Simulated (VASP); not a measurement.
Crystal: SbAs.

```
CELL_PARAMETERS angstrom
2.03271 1.17359 3.71659
-2.03271 1.17359 3.71659
0.00000 -2.34718 3.71659
ATOMIC_POSITIONS crystal
Sb 0.22910 0.22910 0.22910
As 0.77090 0.77090 0.77090
```

The cell is a database's computed one.

* Program: VASP 6.6.1
* Task: relaxation of cell and atoms
* Functional: PBE
* Potentials or basis: VASP PAW PBE potentials, release 64 (Sb, As)
* Cutoff: 300 eV
* k mesh: 6 × 6 × 5
* Occupations: gaussian, width 0.03 eV
* Spin: no spin polarisation

At the start: pressure 1.2 GPa; volume 26.60 Å³/atom.

Q: How do energy, volume and symmetry change on relaxing?

A: Over 10 steps the energy falls by 3.6 meV/atom and the volume is 26.73 Å³/atom (+0.5 %); space group R3m (No. 160, to 0.05 Å).

Step by step:
| step | energy change (eV) | largest force (eV/Å) | pressure (GPa) | volume (Å³) |
| --- | --- | --- | --- | --- |
| 1 | 0.0000 | 0.2103 | 1.24 | 53.20 |
| 2 | -0.0031 | 0.0740 | -0.97 | 54.79 |
| 3 | -0.0053 | 0.0337 | -0.14 | 54.15 |
| 4 | -0.0058 | 0.0321 | -0.12 | 54.04 |
| 5 | -0.0069 | 0.0260 | -0.03 | 53.69 |
| 6 | -0.0062 | 0.0134 | 0.13 | 52.99 |
| 7 | -0.0071 | 0.0232 | 0.01 | 53.48 |
| 8 | -0.0071 | 0.0228 | 0.01 | 53.46 |
| 9 | -0.0072 | 0.0067 | -0.06 | 53.46 |
| 10 | -0.0072 | 0.0010 | -0.04 | 53.46 |

Final structure:
```
CELL_PARAMETERS angstrom
2.05417 1.18597 3.65725
-2.05417 1.18597 3.65725
0.00000 -2.37195 3.65725
ATOMIC_POSITIONS crystal
Sb 0.23080 0.23080 0.23080
As 0.76920 0.76920 0.76920
```

Caveat: the k mesh is coarse (spacing up to 0.37 Å⁻¹), so the values aren't converged.

Run time: the PBE cell relaxation behind this (2 atoms in its input) took 63 s of wall time on one MPI rank of AMD EPYC 7R13 (Zen 3). Command: `mpirun -np 1 vasp_std > vasp.out`. The host was shared with other jobs, which can slow a run.
